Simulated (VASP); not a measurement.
Crystal: ScZn.

```
CELL_PARAMETERS angstrom
3.35000 0.00000 0.00000
0.00000 3.35000 0.00000
0.00000 0.00000 3.35000
ATOMIC_POSITIONS crystal
Sc 0.00000 0.00000 0.00000
Zn 0.50000 0.50000 0.50000
```

```yaml
Program: VASP 6.6.1
Task: relaxation of cell and atoms
Functional: PBEsol
Potentials_or_basis: VASP PAW PBE potentials, release 64 (Sc_sv, Zn)
Cutoff: 600 eV
k_mesh: 12 × 12 × 12
Occupations: fermi-dirac, width 0.1 eV
Spin: no spin polarisation
```

At the start: pressure -3.1 GPa; volume 18.80 Å³/atom.

Problem. Where does the relaxation end?

Solution. Over 3 steps the energy falls by 7.7 meV/atom and the volume is 18.04 Å³/atom (-4.1 %); space group Pm-3m (No. 221, to 0.1 Å) before and after.

The path:
```
step  energy change (eV)  largest force (eV/Å)  pressure (GPa)  volume (Å³)
   1              0.0000                0.0000           -3.10        37.60
   2             -0.0140                0.0000            1.00        35.65
   3             -0.0154                0.0000            0.01        36.07
```

Final structure:
```cif
data_structure
_symmetry_space_group_name_H-M 'P 1'
_symmetry_Int_Tables_number 1
_cell_length_a 3.3041
_cell_length_b 3.3041
_cell_length_c 3.3041
_cell_angle_alpha 90.000
_cell_angle_beta 90.000
_cell_angle_gamma 90.000
_cell_volume 36.07
loop_
_atom_site_label
_atom_site_type_symbol
_atom_site_fract_x
_atom_site_fract_y
_atom_site_fract_z
_atom_site_occupancy
Sc1 Sc 0.00000 0.00000 0.00000 1
Zn1 Zn 0.50000 0.50000 0.50000 1
```

Caveat: the PAW data sets were made with another functional, which shifts forces and pressure a little.

Run time: the PBEsol cell relaxation behind this (2 atoms in its input) needed 62 s (wall time) on one MPI rank of Intel Xeon 8481C. The command was `mpirun -np 1 vasp_std > vasp.out`. The host was shared, so the time is rough.
